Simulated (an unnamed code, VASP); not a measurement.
**Cross-check of ZnAu between VASP and the unnamed code**

Aim: how closely do two programs agree when they are given the same cell, functional and k mesh? The cell is taken from a series of runs on this material, whose earlier steps may have relaxed, scaled, displaced or heated it; both programs get it as it stands.

Method: plane waves, with VASP 6.6.1 beside it; BLYP with D3(BJ), in the unnamed code.

### Step 1. Starting point

Symmetry: Pm-3m, No. 221, cubic system. The conventional cell has a = 3.147 Å, b = 3.147 Å, c = 3.147 Å, α = 90.00°, β = 90.00°, γ = 90.00°. Nearest to Zn lie 8 Au at 2.73 Å. Nearest to Au lie 8 Zn at 2.73 Å. Farther neighbours are not listed.

### Step 2. The unnamed code: relaxation of cell and atoms, BLYP with D3(BJ)

The unnamed code runs on its default PAW (the set named soft_2) files.

The relaxed volume is the usual yardstick between codes: in a stiff, nearly cubic crystal its relative difference is about their pressure difference at one cell divided by the bulk modulus.

The input, input.yaml:

```yaml
crystal:
  lattice:
    - [3.147, 0.0, 0.0]
    - [0.0, 3.147, 0.0]
    - [0.0, 0.0, 3.147]
  atoms:
    - { symbol: Zn, position: [0.5, 0.5, 0.5] }
    - { symbol: Au, position: [0.0, 0.0, 0.0] }
kpoints:
  mp_grid: { grid: [12, 12, 12] }
hamiltonian:
  xc: blyp
  dispersion: d3bj
scf:
  occupations: { method: gaussian, width: 0.1 }
output:
  forces: true
  stress: true
  eigenvalues: true
  write_density: true
  write_potential: true
  elf: true
  volumetric_format: npy
relax:
  adjacent_minimum: "off"
  f_tol: 0.005
  max_steps: 60
  cell: { stress_tol: 0.03 }
```

The run is started by

```
dft run input.yaml --threads 4 --pin off --max-ram 8192MiB --backend cpu --events-out ev --progress --plain --runs-dir out
```

Numbers of over 12 decimals in the logs are rounded to 6 here.

The log of the run:

```text
Engine: dft, aarch64-unknown-linux-gnu
Pseudopotentials: kind: paw
Pseudopotential: Zn, paw, valence charge 12, recommended cutoff 420 eV (normal), Zn.paw
Pseudopotential: Au, paw, valence charge 19, recommended cutoff 420 eV (normal), Au.paw
Functional definition: BLYP
  parameter beta = 0.0042
  parameter a = 0.04918
  parameter b = 0.132
  parameter c = 0.2533
  parameter d = 0.349
  exchange = b88_x(beta = beta)
  correlation = lyp_c(a = a, b = b, c = c, d = d)
Crystal: 2 atoms, lattice volume = 31.167 Å³
Basis set: ecut = 420 eV, 619 PW (Γ), exchange–correlation on 48×48×48 points (8 copies of the dense FFT grid, shifted against one another)
Bands: 20, of which v1, the nominal top of the filled ones, is band 16 counted from 1 (15 counted from 0)
Symmetry: 48 space group operations
Space group: Pm-3m (ITA 221), of the structure as read, at distance tolerance 3.1e-5 Å
k-points: 84 of 1728
Non-local potential: Zn, projectors of the file, l = 0: 2, l = 1: 2, l = 2: 3, l = 3: 1
Non-local potential: Au, projectors of the file, l = 0: 3, l = 1: 2, l = 2: 2, l = 3: 1
PAW form: soft (Blöchl's): semilocal exchange-correlation on the pseudo side does not see the compensation charge
PAW frozen core: Zn, regenerated for the run's functional, and the local potential with it (the file was generated under x = pbe(κ = 0.804, μ = 0.219515), c = pbe(β = 0.066725))
PAW frozen core: Au, regenerated for the run's functional, and the local potential with it (the file was generated under x = pbe(κ = 0.804, μ = 0.219515), c = pbe(β = 0.066725))
PAW one-centre angular grid: Zn, 590 points (default); XC on 64 Gauss nodes
PAW one-centre angular grid: Au, 590 points (default); XC on 64 Gauss nodes
Initial density: superposition of atomic densities (neutral atoms: chi_scale 0, normalization atom), corrected by the library's trained network
Initial wavefunctions: pseudopotential atomic-orbital guess
Functional: x = b88, c = lyp
SCF iter   1: F=—  HF=-16507.163424 eV  |F-HF|=—  |Δ(HF+E_count)|=         —  Δρ=7.80e-3  dr2=2.07e-2  ethr=1.77e-3  ⟨swp⟩=5.0  Hψ=7066  notcnv=0
preconditioner: auto → none  [metal: Δε(μ)=0.057 eV  Ē_g=12.898 eV  σ=0.100 eV  W_gap=0.30  n_scr=6 (ndim 8)  ℏωp=31.9 eV  f_vac=0.000  D(μ)=0.60/eV (n_scr^D=0)  sad-step TF]
SCF iter   2: F=—  HF=-16507.161932 eV  |F-HF|=—  |Δ(HF+E_count)|=   1.49e-3  Δρ=4.45e-3  dr2=5.66e-3  ethr=6.69e-5  ⟨swp⟩=1.0  Hψ=2354  notcnv=0
SCF iter   3: F=—  HF=-16507.162075 eV  |F-HF|=—  |Δ(HF+E_count)|=   1.43e-4  Δρ=1.07e-3  dr2=4.54e-4  ethr=1.83e-5  ⟨swp⟩=2.0  Hψ=2595  notcnv=0
SCF iter   4: F=—  HF=-16507.162064 eV  |F-HF|=—  |Δ(HF+E_count)|=   1.06e-5  Δρ=4.01e-4  dr2=5.74e-5  ethr=1.46e-6  ⟨swp⟩=2.1  Hψ=2314  notcnv=0
SCF iter   5: F=—  HF=-16507.162076 eV  |F-HF|=—  |Δ(HF+E_count)|=   1.17e-5  Δρ=4.54e-4  dr2=3.59e-5  ethr=1.85e-7  ⟨swp⟩=2.0  Hψ=2594  notcnv=0
SCF iter   6: F=—  HF=-16507.162059 eV  |F-HF|=—  |Δ(HF+E_count)|=   1.73e-5  Δρ=6.43e-5  dr2=5.80e-7  ethr=1.16e-7  ⟨swp⟩=2.0  Hψ=2353  notcnv=0
SCF iter   7: F=-16507.162058 eV  HF=-16507.162058 eV  |F-HF|=1.21e-8  |Δ(HF+E_count)|=   9.74e-8  Δρ=7.30e-6  dr2=1.65e-8  ethr=3.23e-10  ⟨swp⟩=9.4  Hψ=11487  notcnv=0
SCF 1 converged in 7 iterations: F = -16507.162058 eV  dr2 = 1.65e-8
  greatest PAW one-centre occupation: 1.001 electrons in one spin orbital (limit 2), on the Au atom at site 1 (counted from 0), in its partial waves of l = 0
relax step   1: F+E_penalty+E_count = -16507.16205846 eV  Δ(F+E_penalty+E_count) = +0.000e0 eV  max|allowed force component| = 2.235e-29 eV/Å  Δτ_max = 0.0000 Å  P = +0.425 GPa  Ω = 31.167 Å³  (7 SCF iters, dr2 threshold 1.00e-7 eV, accepted)
[...]
relax step   2: F+E_penalty+E_count = -16507.16209781 eV  Δ(F+E_penalty+E_count) = -3.935e-5 eV  max|allowed force component| = 4.667e-30 eV/Å  Δτ_max = 0.0000 Å  P = -0.199 GPa  Ω = 31.320 Å³  energy of the carried Pulay correction = -6.746e-5 eV  (5 SCF iters, dr2 threshold 2.00e-7 eV, accepted)
[...]
relax step   3: F+E_penalty+E_count = -16507.16214996 eV  Δ(F+E_penalty+E_count) = -5.215e-5 eV  max|allowed force component| = 2.958e-30 eV/Å  Δτ_max = 0.0000 Å  P = -0.002 GPa  Ω = 31.271 Å³  energy of the carried Pulay correction = -4.595e-5 eV  (4 SCF iters, dr2 threshold 9.87e-8 eV, accepted)
[...]
relax step   4: F+E_penalty+E_count = -16507.16219765 eV  Δ(F+E_penalty+E_count) = -4.769e-5 eV  max|allowed force component| = 2.038e-30 eV/Å  Δτ_max = 0.0000 Å  P = -0.002 GPa  Ω = 31.271 Å³  stress off target by 2.19e-3 GPa  SCF on the basis re-selected at this cell (its energy is not comparable with the rows above)  (6 SCF iters)
basis re-selected at this cell: Δ(F+E_penalty+E_count) = -4.769e-5 eV, ΔP = -0.000 GPa vs the last step (what re-selecting the basis moved, of the pressure what is left beyond the Pulay correction that the steps carried, after the strain that the cell walked since its last selection, with what the two solves' SCF thresholds leave and, on support functions, any second-order correction that the steps lacked; it is no m [...]
SCF converged after 6 iterations
Free energy (F): -16507.162198 eV
Harris-Foulkes:  -16507.162198 eV  (|F-HF|=0.00e0)
Internal energy: -16507.159197 eV  (E = F + TS)
E sigma→0 (E₀):  -16507.160697 eV
Entropy (-TS):   -0.003000 eV (-1.500 meV/atom)
Fermi energy:    17.588172 eV
--- Per-component energies (eV) ---
  E_band       = -155.310692
  E_kinetic    = 738.441548
  E_local      = -3257.154057  (includes V_loc(G=0)·N_el)
  E_nonlocal   = 681.019421
  E_hartree    = 1379.639529
  E_xc         = -361.922442
  E_vxc        = -323.036066  (∫ρ·V_xc dr)
  E_paw        = -11574.642654  (= ΣΔE_a)
  E_vpaw       = -753.861467  (= ΣTr[D̂ρ^β])
  E_aug_tail   = 0.000879  (compensation charges beyond the density's cutoff)
  E_ewald      = -4110.134002
  E_disp       = -2.484090  (pairwise vdW)
  E_core_change = 0.076670  (= ΣΔE_core)
  E_smearing   = -0.003000  (= −TS)
  E_closure    = -0.000000  (closes the sum)
  Σ components = -16507.162198   (vs F -16507.162198, Δ=0.00e0)
--- Forces (eV/Å), atoms counted from 1 ---
  atom   1  Zn     0.00000000     0.00000000     0.00000000
  atom   2  Au     0.00000000     0.00000000    -0.00000000
  max |Σ_I F_I| component: 4.34e-30 eV/Å
--- Stress (GPa, compression-positive) ---
       -0.002185       0.000000      -0.000000
        0.000000      -0.002185       0.000000
       -0.000000       0.000000      -0.002185
  P = ⅓ Tr σ = -0.0022 GPa (-0.022 kbar)
--- Band table (eV; the first three rows and the last of 84) ---
  k-point 0: bands = [... 12 lower, 13.6998, 13.6998, 13.6998, 22.4713, 22.4713, 22.4713, 25.9772, 29.9168]
  k-point 1: bands = [... 12 lower, 13.6083, 13.6083, 13.6900, 21.4980, 22.7013, 22.7013, 26.6104, 29.7882]
  k-point 2: bands = [... 12 lower, 13.3718, 13.3718, 13.6630, 19.7364, 23.3534, 23.3534, 27.3156, 29.4492]
  k-point 83: bands = [... 12 lower, 14.3354, 14.3354, 18.6113, 20.8523, 21.3691, 21.3691, 21.3691, 23.4840]
--- Relaxed structure (3 steps of the walk, 3 accepted, 1 SCFs on fresh bases) ---
  F+E_penalty+E_count = -16507.16219765 eV   max|allowed force component| = 2.038e-30 eV/Å   (the final SCF, on the basis selected at the relaxed cell)
  cell:  # Å, volume = 31.2710 Å³
    - [3.150508, 0, 0]
    - [0, 3.150508, 0.0]
    - [0, 0.0, 3.150508]
  atoms:
    - { symbol: Zn, position: [0.5, 0.5, 0.5] }
    - { symbol: Au, position: [0, 0, 0] }
```

It took 3.9 s on 4 threads of Arm Neoverse V1, shared host; peak memory 0.38 GiB.

The column dr2 measures how far the density is from self-consistency, as an energy; F and HF (Harris–Foulkes) agree once it is small.

### Step 3. VASP: relaxation of cell and atoms, BLYP with D3(BJ)

The same cell, functional (in two slightly different forms), mesh and smearing now go to VASP, with its own data sets.

Lines of VASP's logs that name or quote its potential files are left out.

The input, INCAR:

```
SYSTEM = ZnAu
  PREC = Accurate
  ENCUT = 600
  EDIFF = 1E-7
  ISMEAR = 0
  SIGMA = 0.1
  LREAL = .False.
  LASPH = .True.
  NELM = 80
  ALGO = Fast
  ISIF = 3
  LWAVE = .False.
  LCHARG = .False.
  GGA = B5
  ALDAX = 1.0
  AGGAX = 1.0
  AGGAC = 1.0
  ALDAC = 0.0
  IVDW = 12
  VDW_S6 = 1.0
  VDW_S8 = 2.6996
  VDW_A1 = 0.4298
  VDW_A2 = 4.2359
  IBRION = 2
  NSW = 80
  EDIFFG = -0.005
```

The input, POSCAR:

```
ZnAu
1.0
    3.1470000000      0.0000000000      0.0000000000
    0.0000000000      3.1470000000      0.0000000000
    0.0000000000      0.0000000000      3.1470000000
Zn Au
1 1
Direct
    0.5000000000      0.5000000000      0.5000000000
    0.0000000000      0.0000000000      0.0000000000
```

The input, KPOINTS:

```
regular mesh
0
Gamma
  12 12 12
  0 0 0
```

Potentials, in the order of the species: Zn and Au (PBE family, release 64).

The run is started by

```
mpirun -np 1 vasp_std > vasp.out
```

The log of the run:

```text
[banner, memory and clock lines left out]
POSCAR found type information on POSCAR ZnAu
 POSCAR found :  2 types and       2 ions
|                                                                             |
|                                                                             |
|     You enforced a specific xc type in the INCAR file but a different       |
|     [... a line on the potential file left out ...]
|     I HOPE YOU KNOW WHAT YOU ARE DOING!                                     |
|                                                                             |

 LDA part: xc-table for (Slater(with rela. corr.)+VWN5), standard interpolation
 POSCAR, INCAR and KPOINTS ok, starting setup
 FFT: planning ... GRIDC
 FFT: planning ... GRID_SOFT
 FFT: planning ... GRID
 WAVECAR not read
 entering main loop
N       E                     dE             d eps       ncg     rms          rms(c)
DAV:   1     0.139192806755E+03    0.13919E+03   -0.12883E+04  2600   0.221E+03
DAV:   2     0.122518038543E+01   -0.13797E+03   -0.13344E+03  2632   0.374E+02
DAV:   3    -0.349136497049E+01   -0.47165E+01   -0.46973E+01  3115   0.765E+01
DAV:   4    -0.352089421938E+01   -0.29529E-01   -0.29527E-01  2877   0.527E+00
DAV:   5    -0.352124390083E+01   -0.34968E-03   -0.34968E-03  3143   0.578E-01    0.835E+00
RMM:   6    -0.306464303466E+01    0.45660E+00   -0.12558E+00  2520   0.112E+01    0.499E+00
RMM:   7    -0.304082615709E+01    0.23817E-01   -0.74392E-02  2520   0.256E+00    0.260E+00
RMM:   8    -0.303339097927E+01    0.74352E-02   -0.12118E-02  2520   0.133E+00    0.127E-01
RMM:   9    -0.303331392030E+01    0.77059E-04   -0.31077E-03  2522   0.506E-01    0.135E-01
RMM:  10    -0.303333277546E+01   -0.18855E-04   -0.41784E-04  2584   0.187E-01    0.105E-01
RMM:  11    -0.303332960532E+01    0.31701E-05   -0.65539E-05  2611   0.707E-02    0.848E-02
RMM:  12    -0.303330218271E+01    0.27423E-04   -0.15579E-04  2541   0.103E-01    0.137E-02
RMM:  13    -0.303330206687E+01    0.11584E-06   -0.11561E-05  2522   0.491E-02    0.526E-03
RMM:  14    -0.303330197755E+01    0.89321E-07   -0.16470E-06  2462   0.138E-02    0.270E-03
RMM:  15    -0.303330190576E+01    0.71791E-07   -0.46332E-07  1859   0.703E-03
   1 F= -.55257262E+01 E0= -.55242799E+01  d E =-.552573E+01
       N       E                     dE             d eps       ncg     rms          rms(c)
DAV:   1    -0.314549977993E+01   -0.11220E+00   -0.10893E+00  2660   0.194E+01    0.176E+00
RMM:   2    -0.307906786489E+01    0.66432E-01   -0.19394E-01  2520   0.573E+00    0.652E-01
RMM:   3    -0.307519302216E+01    0.38748E-02   -0.11188E-02  2520   0.965E-01    0.393E-01
RMM:   4    -0.307407512380E+01    0.11179E-02   -0.13042E-03  2520   0.415E-01    0.209E-01
RMM:   5    -0.307362678161E+01    0.44834E-03   -0.44259E-04  2520   0.275E-01    0.195E-02
RMM:   6    -0.307363016563E+01   -0.33840E-05   -0.97722E-05  2565   0.885E-02    0.180E-02
RMM:   7    -0.307363147710E+01   -0.13115E-05   -0.17551E-05  2545   0.472E-02    0.131E-02
RMM:   8    -0.307363235298E+01   -0.87588E-06   -0.89676E-06  2522   0.345E-02    0.876E-03
RMM:   9    -0.307363140781E+01    0.94517E-06   -0.38052E-06  2515   0.270E-02    0.224E-03
RMM:  10    -0.307363147358E+01   -0.65770E-07   -0.60128E-07  1819   0.603E-03
   2 F= -.55261436E+01 E0= -.55245749E+01  d E =-.417362E-03
       N       E                     dE             d eps       ncg     rms          rms(c)
DAV:   1    -0.307052676197E+01    0.31046E-02   -0.19801E-01  2681   0.807E+00    0.753E-01
RMM:   2    -0.305820579042E+01    0.12321E-01   -0.37180E-02  2520   0.252E+00    0.266E-01
RMM:   3    -0.305754356420E+01    0.66223E-03   -0.21393E-03  2520   0.442E-01    0.161E-01
RMM:   4    -0.305736353709E+01    0.18003E-03   -0.26259E-04  2520   0.205E-01    0.973E-02
RMM:   5    -0.305726379769E+01    0.99739E-04   -0.10813E-04  2520   0.129E-01    0.113E-02
RMM:   6    -0.305726313634E+01    0.66135E-06   -0.21707E-05  2566   0.437E-02    0.774E-03
RMM:   7    -0.305726328309E+01   -0.14675E-06   -0.39236E-06  2533   0.225E-02    0.579E-03
RMM:   8    -0.305726302880E+01    0.25429E-06   -0.12871E-06  2458   0.125E-02    0.233E-03
RMM:   9    -0.305726307366E+01   -0.44857E-07   -0.46297E-07  2020   0.911E-03
   3 F= -.55267046E+01 E0= -.55251866E+01  d E =-.978399E-03
[... lines that VASP prints between these steps are left out, but for these:]
 reached required accuracy - stopping structural energy minimisation
```

From OUTCAR (step 3):

```text
 ion  position               nearest neighbor table
   1  0.500  0.500  0.500-   2 2.73   2 2.73   2 2.73   2 2.73   2 2.73   2 2.73   2 2.73   2 2.73

   2  0.000  0.000  0.000-   1 2.73   1 2.73   1 2.73   1 2.73   1 2.73   1 2.73   1 2.73   1 2.73

----------------------------------------------------------------------------------------

  volume of cell :      31.1667

  direct lattice vectors                    reciprocal lattice vectors
     3.147000000  0.000000000  0.000000000     0.317762949  0.000000000  0.000000000
     0.000000000  3.147000000  0.000000000     0.000000000  0.317762949  0.000000000
     0.000000000  0.000000000  3.147000000     0.000000000  0.000000000  0.317762949

 Following reciprocal coordinates:
            Coordinates               Weight
  0.000000  0.000000  0.000000      1.000000
  0.083333  0.000000  0.000000      6.000000
  0.166667  0.000000  0.000000      6.000000
  0.250000  0.000000  0.000000      6.000000
  0.333333  0.000000  0.000000      6.000000
  0.416667  0.000000  0.000000      6.000000
  0.500000  0.000000  0.000000      3.000000
  0.083333  0.083333  0.000000     12.000000
  0.166667  0.083333  0.000000     24.000000
  0.250000  0.083333  0.000000     24.000000
  0.333333  0.083333  0.000000     24.000000
  0.416667  0.083333  0.000000     24.000000
  0.500000  0.083333  0.000000     12.000000
  0.166667  0.166667  0.000000     12.000000
[...]
15      18.3435      0.00000

 k-point    12 :       0.4167    0.0833    0.0000
  band No.  band energies     occupation
      1      -0.5201      2.00000
      2      -0.3395      2.00000
      3      -0.2571      2.00000
      4      -0.1358      2.00000
      5       0.0049      2.00000
      6       0.1418      2.00000
      7       1.8546      2.00000
      8       2.0223      2.00000
      9       2.7215      2.00000
     10       2.9453      2.00000
     11       3.5960      2.00000
     12       5.5489      2.00000
     13      15.4629      0.00000
     14      17.1429      0.00000
     15      17.9176      0.00000

 k-point    13 :       0.5000    0.0833    0.0000
  band No.  band energies     occupation
      1      -0.3482      2.00000
      2      -0.2861      2.00000
      3      -0.2816      2.00000
      4      -0.1320      2.00000
      5       0.0061      2.00000
      6       0.4223      2.00000
      7       1.7938      2.00000
      8       1.8372      2.00000
      9       2.6639      2.00000
     10       2.9746      2.00000
     11       3.5867      2.00000
     12       5.1349      2.00000
     13      16.5205      0.00000
     14      16.9655      0.00000
     15      18.6022      0.00000

 k-point    14 :       0.1667    0.1667    0.0000
  band No.  band energies     occupation
      1      -2.0144      2.00000
      2      -0.5489      2.00000
      3      -0.4780      2.00000
      4      -0.1743      2.00000
      5      -0.1016      2.00000
      6      -0.0213      2.00000
      7       2.0685      2.00000
      8       2.2696      2.00000
      9       3.0825      2.00000
     10       3.2698      2.00000
     11       3.6432      2.00000
     12      10.3573      0.00000
     13      10.7407      0.00000
     14      14.1560      0.00000
     15      18.4119      0.00000

 [... further k-points ...]

------------------------ aborting loop because EDIFF is reached ----------------------------------------

 Edisp (eV)   -2.46944

 E8    (eV) :    -1.8166

  FORCE on cell =-STRESS in cart. coord.  units (eV):
  Direction    XX          YY          ZZ          XY          YZ          ZX
  --------------------------------------------------------------------------------------
  augment   108.90946   108.90946   108.90946     0.00000     0.00000    -0.00000
  -------------------------------------------------------------------------------------
  Total      -0.00491    -0.00491    -0.00491     0.00000    -0.00000     0.00000
  in kB      -0.25027    -0.25027    -0.25027     0.00000    -0.00000     0.00000
  external pressure =       -0.25 kB  Pullay stress =        0.00 kB

 VOLUME and BASIS-vectors are now :
 -----------------------------------------------------------------------------
  energy-cutoff  :      600.00
  volume of cell :       31.45
      direct lattice vectors                 reciprocal lattice vectors
     3.156413336  0.000000000  0.000000000     0.316815288 -0.000000000  0.000000000
     0.000000000  3.156413336  0.000000000    -0.000000000  0.316815288  0.000000000
    -0.000000000 -0.000000000  3.156413336    -0.000000000 -0.000000000  0.316815288

 POSITION                                       TOTAL-FORCE (eV/Angst)
 -----------------------------------------------------------------------------------
      1.57821      1.57821      1.57821        -0.000000     -0.000000      0.000000
      0.00000      0.00000      0.00000         0.000000      0.000000      0.000000
 -----------------------------------------------------------------------------------
    total drift:                                0.000000      0.000000      0.000000

  FREE ENERGIE OF THE ION-ELECTRON SYSTEM (eV)
  ---------------------------------------------------
  free  energy   TOTEN  =        -5.5267045885 eV

  energy  without entropy=       -5.5236686090  energy(sigma->0) =       -5.52518660

 reached required accuracy - stopping structural energy minimisation

[... 10 further parts left out ...]
```

### Step 4. Comparison

Known differences besides the potentials themselves: the data sets hold 31 valence electrons in the unnamed code (on its default PAW (the set named soft_2) files) and 23 in VASP; the cutoff is 420 eV in the unnamed code and 600 eV in VASP; the unnamed code makes its cores anew for this functional, VASP keeps those of its PBE data sets; VASP's log shows a relativistic correction to its local exchange, the unnamed code's none; the unnamed code adds a Pulay correction to the stress that steers its cell, VASP none. Total energies have different zeros and are not compared.

Both answers:

```
                                         quantity  unnamed  VASP  difference
                                      volume (Å³)   31.27  31.45     -0.56 %
edge a after relaxation, in the typed setting (Å)   3.151  3.156     -0.19 %
```

### Step 5. Results

- difference in volume (relaxation of cell and atoms, BLYP with D3(BJ)): -0.56 %

The difference in volume is -0.56 % (relaxation of cell and atoms, BLYP with D3(BJ)), within the 1.2 % picked in this series as the mark of a large difference, as far as the stopping tolerances let one tell. The data sets hold unlike numbers of valence electrons (31 in the unnamed code and 23 in VASP), so part of the differences may come from the potentials. Such differences can come from data sets, numerical settings and the points named under the comparisons, not from the functional's error against experiment.

[Lines on the potential files, build, host, timing and source positions are cut from VASP's logs without a mark.]

[Logs are printed without paths, hosts, clocks, repeated set-up lines and the standing remarks that a program may print on its own settings, such as how far it seeks lower states.]

[Hosts, paths, dates, database ids (printed as entryN), source tags and the programs' standing remarks are cut or masked in the printed files.]

[VASP runs that did not converge can be left out without a line of their own.]
